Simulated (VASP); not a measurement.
# KNaCl2 (R-3m) in VASP: a series of runs

KNaCl2 is run at these levels: PBEsol; tasks: single point.

All numbers are computed with VASP 6.6.1; they aren't measurements. Logs are shortened: lines on timing, memory, paths and dates and some standing lists are left out, and cuts for length are marked.

## 1. The cell of the first run

It takes space group R-3m (No. 166, trigonal). The conventional cell has a = 4.110 Å, b = 4.110 Å, c = 20.536 Å, α = 90.00°, β = 90.00°, γ = 120.00°. Within 4.2 Å of K (site symmetry -3m) lie 6 Cl at 3.04 Å and 6 K at 4.11 Å and 6 Na at 4.16 Å. Na (site symmetry -3m) has 6 Cl at 2.82 Å within 3.7 Å. Cl (site symmetry 3m) has 3 Na at 2.82 Å and 3 K at 3.04 Å within 3.7 Å.

## 2. Single point, PBEsol (strain -0.015 along x and y, -0.015 along z)

INCAR

```
  ALGO = Normal
  EDIFF = 1E-6
  ENCUT = 520
  GGA = PS
  ISIF = 2
  ISMEAR = 0
  LASPH = True
  LCHARG = False
  LREAL = False
  LWAVE = False
  NBANDS = 23
  NELM = 60
  PREC = Accurate
  SIGMA = 0.05
```

KPOINTS

```
k-points
0
Gamma
  6 6 6
```

POSCAR

```
KNaCl2
1.0
    2.0550256422      1.1864696077      6.8452465772
   -2.0550256422      1.1864696077      6.8452465772
    0.0000000000     -2.3729392154      6.8452465772
K Na Cl
1 1 2
Direct
    0.5000000000      0.5000000000      0.5000000000
    0.0000000000      0.0000000000      0.0000000000
    0.7404658000      0.7404658000      0.7404658000
    0.2595342000      0.2595342000      0.2595342000
```

Potentials or basis: VASP PAW PBE potentials, release 64 (K_sv, Na_pv, Cl).

On the command line:

```console
$ cat potpaw_PBE.64/K_sv/POTCAR potpaw_PBE.64/Na_pv/POTCAR potpaw_PBE.64/Cl/POTCAR > POTCAR
$ mpirun -np 1 vasp_std > vasp.out
```

OUTCAR:

```text
EDIFF = 1E-6
   ENCUT = 520
   GGA = PS
   ISIF = 2
   ISMEAR = 0
   LASPH = True
   LREAL = False
   NELM = 60
   PREC = Accurate

 ion  position               nearest neighbor table
   1  0.500  0.500  0.500-   4 3.04   3 3.04   4 3.04   4 3.04   3 3.04   3 3.04
   2  0.000  0.000  0.000-
   3  0.740  0.740  0.740-   1 3.04   1 3.04   1 3.04
   4  0.260  0.260  0.260-   1 3.04   1 3.04   1 3.04

  LATTYP: Found a trigonal (rhomboedric) cell.
 ALAT       =     7.2448768949
 COS(alpha) =     0.8390828006

  Lattice vectors:

 A1 = (   2.0550256422,   1.1864696077,   6.8452465772)
 A2 = (  -2.0550256422,   1.1864696077,   6.8452465772)
 A3 = (   0.0000000000,  -2.3729392154,   6.8452465772)

Analysis of symmetry for initial positions (statically):
=====================================================================
 Subroutine PRICEL returns:
 Original cell was already a primitive cell.

 Routine SETGRP: Setting up the symmetry group for a
 trigonal (rhombohedral) supercell.

 Subroutine GETGRP returns: Found 12 space group operations
 (whereof 12 operations were pure point group operations)
 out of a pool of 12 trial point group operations.

The static configuration has the point symmetry D_3d.

Analysis of symmetry for dynamics (positions and initial velocities):
=====================================================================
 Subroutine PRICEL returns:
 Original cell was already a primitive cell.

 Routine SETGRP: Setting up the symmetry group for a
 trigonal (rhombohedral) supercell.

 Subroutine GETGRP returns: Found 12 space group operations
 (whereof 12 operations were pure point group operations)
 out of a pool of 12 trial point group operations.

The dynamic configuration has the point symmetry D_3d.

 Subroutine INISYM returns: Found 12 space group operations
 (whereof 12 operations are pure point group operations),
 and found     1 'primitive' translations

----------------------------------------------------------------------------------------

                                     Primitive cell

  volume of cell :     100.1415

  direct lattice vectors                    reciprocal lattice vectors
[... 81 lines left out ...]
 SYSTEM =  unknown system
   PREC   = accura    normal or accurate (medium, high low for compatibility)
   ISTART =      0    job   : 0-new  1-cont  2-samecut
   ICHARG =      2    charge: 1-file 2-atom 10-const
   ISPIN  =      1    spin polarized calculation?
   LNONCOLLINEAR =      F non collinear calculations
   LSORBIT =      F    spin-orbit coupling
   LASPH  =      T    aspherical Exc in radial PAW
   ENCUT  =  520.0 eV  38.22 Ry    6.18 a.u.  13.47 13.47 13.47*2*pi/ulx,y,z
   NELM   =     60;   NELMIN=  2; NELMDL= -5     # of ELM steps
   EDIFF  = 0.1E-05   stopping-criterion for ELM
   LREAL  =      F    real-space projection
[... 7 lines left out ...]
   TEBEG  =    0.0;   TEEND  =   0.0 temperature during run
   PSTRESS=    0.0 pullay stress
   NELECT =      30.0000    total number of electrons
   NUPDOWN=      -1.0000    fix difference up-down
   EMIN   =  10.00;   EMAX   =-10.00  energy-range for DOS
   EFERMI =   0.00;   METHOD = LEGACY
   ISMEAR =     0;   SIGMA  =   0.05  broadening in eV -4-tet -1-fermi 0-gaus
   EFERMI_NEDOS =   21; number of points for ismear=-14 and -15
   IALGO  =     38    algorithm
   IMIX   =      4    mixing-type and parameters
     AMIX     =   0.40;   BMIX     =  1.00
     AMIX_MAG =   1.60;   BMIX_MAG =  1.00
  volume/ion in A,a.u.               =      25.04       168.95
  Fermi-wavevector in a.u.,A,eV,Ry     =   1.095411  2.070027 16.325980  1.199926
  Thomas-Fermi vector in A             =   2.231734
   LORBIT       =      0    0 simple, 1 ext, 2 COOP (PROOUT), +10 PAW based schemes
   GGA     = PS    functional components
   LHFCALC =     F    Hartree Fock is set to
   AEXX    =    0.0000 exact exchange contribution
   IVDW    =     0    specifies the selected vdW correction
   LEPSILON=     F    determine dielectric tensor
   LRPA    =     F    only Hartree local field effects (RPA)
 non-spin polarized calculation
 Gauss-broadening in eV      SIGMA  =   0.05
  energy-cutoff  :      520.00
  volume of cell :      100.14
 maximum number of plane-waves:      2749
 NGX is ok and might be reduce to    54
   NGX = 27   NGY = 27   NGZ = 27

 number of electron      29.9999999 magnetization

 Free energy of the ion-electron system (eV)
  ---------------------------------------------------
  ext. energy  EPLUGINS =         0.00000000
  ---------------------------------------------------
  free energy    TOTEN  =       -13.94482212 eV

  energy without entropy =      -13.94482212  energy(sigma->0) =      -13.94482212

 E-fermi :  -0.7879     XC(G=0):  -8.2918

 val. band max:       -1.0576970670   @ k =   0.0000   0.0000   0.0000
 cond. band min:       4.0437177844   @ k =   0.0000   0.0000   0.0000
 fundamental gap:      5.1014148514
 Fermi energy:        -0.7878777457

 k-point     1 :       0.0000    0.0000    0.0000
  band No.  band energies     occupation
      1     -28.0834      2.00000
      2     -21.6329      2.00000
      3     -21.6041      2.00000
      4     -21.6041      2.00000
      5     -13.5280      2.00000
      6     -13.4975      2.00000
[... 613 lines left out ...]
     22       9.6669      0.00000
     23      10.1088      0.00000

 [... further k-points ...]

------------------------ aborting loop because EDIFF is reached ----------------------------------------

  FORCE on cell =-STRESS in cart. coord.  units (eV):
  Direction    XX          YY          ZZ          XY          YZ          ZX
  --------------------------------------------------------------------------------------
  -------------------------------------------------------------------------------------
  Total        0.5819375      0.5819375      0.5182185      0.0000000      0.0000000      0.0000000
  in kB        9.3104943      9.3104943      8.2910451      0.0000000      0.0000000      0.0000000
  external PRESSURE =       8.9706779 kB  Pullay stress =       0.0000000 kB

 VOLUME and BASIS-vectors are now :
 -----------------------------------------------------------------------------
  energy-cutoff  :      520.00
  volume of cell :      100.14
      direct lattice vectors                 reciprocal lattice vectors
     2.055025642  1.186469608  6.845246577     0.243305966  0.140472765  0.048695592
    -2.055025642  1.186469608  6.845246577    -0.243305966  0.140472765  0.048695592
     0.000000000 -2.372939215  6.845246577     0.000000000 -0.280945530  0.048695592

 POSITION                                       TOTAL-FORCE (eV/Angst)
 -----------------------------------------------------------------------------------
      0.00000      0.00000     10.26787         0.000000     -0.000000      0.000000
      0.00000      0.00000      0.00000        -0.000000      0.000000      0.000000
      0.00000      0.00000     15.20601        -0.000000      0.000000      0.031176
      0.00000      0.00000      5.32973        -0.000000     -0.000000     -0.031176
 -----------------------------------------------------------------------------------
    total drift:                               -0.000000     -0.000000      0.000000

  FREE ENERGIE OF THE ION-ELECTRON SYSTEM (eV)
  ---------------------------------------------------
  free  energy   TOTEN  =       -13.9448221218 eV

  energy  without entropy=      -13.9448221218  energy(sigma->0) =      -13.94482212
```

stdout:

```text
POSCAR found type information on POSCAR K NaCl
 POSCAR found :  3 types and       4 ions
 scaLAPACK will be used
 -----------------------------------------------------------------------------
|                                                                             |
|                                                                             |
|     You enforced a specific xc type in the INCAR file but a different       |
|     I HOPE YOU KNOW WHAT YOU ARE DOING!                                     |
|                                                                             |
 -----------------------------------------------------------------------------

 LDA part: xc-table for (Slater+PW92), standard interpolation
 POSCAR, INCAR and KPOINTS ok, starting setup
 FFT: planning ... GRIDC
 FFT: planning ... GRID_SOFT
 FFT: planning ... GRID
 WAVECAR not read
 entering main loop
```

Run time: 97 s. Hardware: 1 thread of Intel Xeon 6975P-C (Granite Rapids), shared host; peak memory 0.42 GiB.

What came out:

| Property | Result |
| --- | --- |
| Free energy | -13.9448 eV |
| Pressure | 0.9 GPa |
| Largest force | 0.031 eV/Å |
| Band gap on the k mesh | 5.10 eV |

Forces in eV/Å, atoms in the order of the input:
```
K    0.000  0.000  0.000
Na   0.000  0.000  0.000
Cl   0.000  0.000  0.031
Cl   0.000  0.000 -0.031
```

Stress tensor (GPa, compression positive):
```
0.93 0.00 0.00
0.00 0.93 0.00
0.00 0.00 0.83
```

Caveat: the cell differs from its parent crystal (strain -0.015 along x and y, -0.015 along z); the PAW data sets were made with another functional, which shifts forces and pressure a little.

## 3. Single point, PBEsol (strain -0.030 along x and y, +0.030 along z)

INCAR

```
  ALGO = Normal
  EDIFF = 1E-6
  ENCUT = 520
  GGA = PS
  ISIF = 2
  ISMEAR = 0
  LASPH = T
  LCHARG = T
  LELF = T
  LREAL = F
  LVHAR = T
  LWAVE = F
  NBANDS = 23
  NELM = 100
  PREC = Accurate
  SIGMA = 0.05
```

KPOINTS is that of step 2.

POSCAR

```
KNaCl2
1.0
    2.0237308354      1.1684015426      7.1579735782
   -2.0237308354      1.1684015426      7.1579735782
    0.0000000000     -2.3368030852      7.1579735782
K Na Cl
1 1 2
Direct
    0.5000000000      0.5000000000      0.5000000000
    0.0000000000      0.0000000000      0.0000000000
    0.7404658000      0.7404658000      0.7404658000
    0.2595342000      0.2595342000      0.2595342000
```

Potentials or basis: VASP PAW PBE potentials, release 64 (K_sv, Na_pv, Cl).

On the command line:

```console
$ cat potpaw_PBE.64/K_sv/POTCAR potpaw_PBE.64/Na_pv/POTCAR potpaw_PBE.64/Cl/POTCAR > POTCAR
$ mpirun -np 1 vasp_std > vasp.out
```

Wall time 1.8 min (1 thread of Intel Xeon 6975P-C (Granite Rapids), shared host); peak memory 0.45 GiB.

The run converged. Its results:

```
Free energy            : -13.9327 eV
Pressure               : 0.4 GPa
Largest force          : 0.062 eV/Å
Band gap on the k mesh : 4.95 eV
```

Forces in eV/Å, atoms in the order of the input:
```
K    0.000  0.000  0.000
Na   0.000  0.000  0.000
Cl   0.000  0.000  0.062
Cl   0.000  0.000 -0.062
```

Stress tensor (GPa, compression positive):
```
 0.90  0.00  0.00
 0.00  0.90  0.00
 0.00  0.00 -0.50
```

Levels at points of the mesh, in eV from the valence-band top:
```tsv
k point	band 11	band 12	band 13	band 14	band 15	band 16	band 17	band 18	band 19	band 20
(0.00, 0.00, 0.00)	-0.27	-0.27	-0.17	0.00	0.00	4.95	7.31	7.65	8.97	8.97
(0.50, 0.00, 0.00)	-1.43	-0.85	-0.54	-0.47	-0.25	6.83	8.04	8.20	9.08	9.56
(0.50, 0.50, 0.00)	-1.32	-0.56	-0.54	-0.45	-0.35	6.50	7.32	7.90	9.88	10.57
(0.50, 0.50, 0.50)	-0.81	-0.15	-0.15	-0.13	-0.13	6.24	6.41	7.28	9.17	9.17
```

Caveat: the cell differs from its parent crystal (strain -0.030 along x and y, +0.030 along z); the PAW data sets were made with another functional, which shifts forces and pressure a little. A k mesh can miss the band edges.

## 4. Single point, PBEsol (strain +0.000 along x and y, -0.030 along z)

INCAR

```
SYSTEM = KNaCl2
ALGO = Normal ; EDIFF = 1E-7
ENCUT = 520 ; GGA = PS
ISIF = 2 ; ISMEAR = 0
LASPH = .TRUE. ; LCHARG = .FALSE.
LREAL = .FALSE. ; LWAVE = .FALSE.
NBANDS = 23 ; NELM = 60
PREC = Accurate ; SIGMA = 0.05
```

KPOINTS

```
k-points
0
G
  6 6 6
  0 0 0
```

POSCAR

```
KNaCl2
1.0
    2.0863204489      1.2045376728      6.7410042436
   -2.0863204489      1.2045376728      6.7410042436
    0.0000000000     -2.4090753456      6.7410042436
K Na Cl
1 1 2
Direct
    0.5000000000      0.5000000000      0.5000000000
    0.0000000000      0.0000000000      0.0000000000
    0.7404658000      0.7404658000      0.7404658000
    0.2595342000      0.2595342000      0.2595342000
```

On the command line:

```console
$ cat potpaw_PBE.64/K_sv/POTCAR potpaw_PBE.64/Na_pv/POTCAR potpaw_PBE.64/Cl/POTCAR > POTCAR
$ mpirun -np 1 vasp_std > vasp.out
```

Run time: 1.8 min. Hardware: 1 thread of Intel Xeon 6975P-C (Granite Rapids), shared host; peak memory 0.42 GiB.

It converged, with:

```
Free energy            : -13.9499 eV
Pressure               : 0.5 GPa
Largest force          : 0.029 eV/Å
Band gap on the k mesh : 5.00 eV
```

Forces on the atoms (eV/Å):
```
K    0.000  0.000  0.000
Na   0.000  0.000  0.000
Cl   0.000  0.000  0.029
Cl   0.000  0.000 -0.029
```

Stress tensor (GPa, compression positive):
```
0.40 0.00 0.00
0.00 0.40 0.00
0.00 0.00 0.82
```

Levels at points of the mesh, in eV from the valence-band top:
| k point | band 13 | band 14 | band 15 | band 16 | band 17 | band 18 |
| --- | --- | --- | --- | --- | --- | --- |
| (0.00, 0.00, 0.00) | -0.09 | -0.09 | 0.00 | 5.00 | 7.21 | 8.11 |
| (0.50, 0.00, 0.00) | -0.67 | -0.40 | -0.29 | 6.98 | 7.94 | 8.40 |
| (0.50, 0.50, 0.00) | -0.42 | -0.39 | -0.38 | 6.59 | 7.35 | 7.93 |
| (0.50, 0.50, 0.50) | -0.29 | -0.26 | -0.26 | 6.40 | 6.42 | 7.51 |

Caveat: the cell differs from its parent crystal (strain +0.000 along x and y, -0.030 along z); the PAW data sets were made with another functional, which shifts forces and pressure a little. A k mesh can miss the band edges.

## 5. Summary

| cell | gap on the mesh (eV) | pressure (GPa) | largest force (eV/Å) |
| --- | --- | --- | --- |
| a = 7.245 Å, angles 33.0°, 4 atoms | 5.10 | 0.9 | 0.03 |
| a = 7.530 Å, angles 31.2°, 4 atoms | 4.95 | 0.4 | 0.06 |
| a = 7.159 Å, angles 33.9°, 4 atoms | 5.00 | 0.5 | 0.03 |

Alike in all rows: task single point; level PBEsol; potentials or basis VASP PAW PBE potentials, release 64 (K_sv, Na_pv, Cl); no spin polarisation; k mesh 6 × 6 × 6; cutoff (eV) 520; smearing gaussian 0.05 eV.

Caveats: the PAW data sets were made with another functional, which shifts forces and pressure a little.

Absolute energies hang on the potentials; compare differences alone.
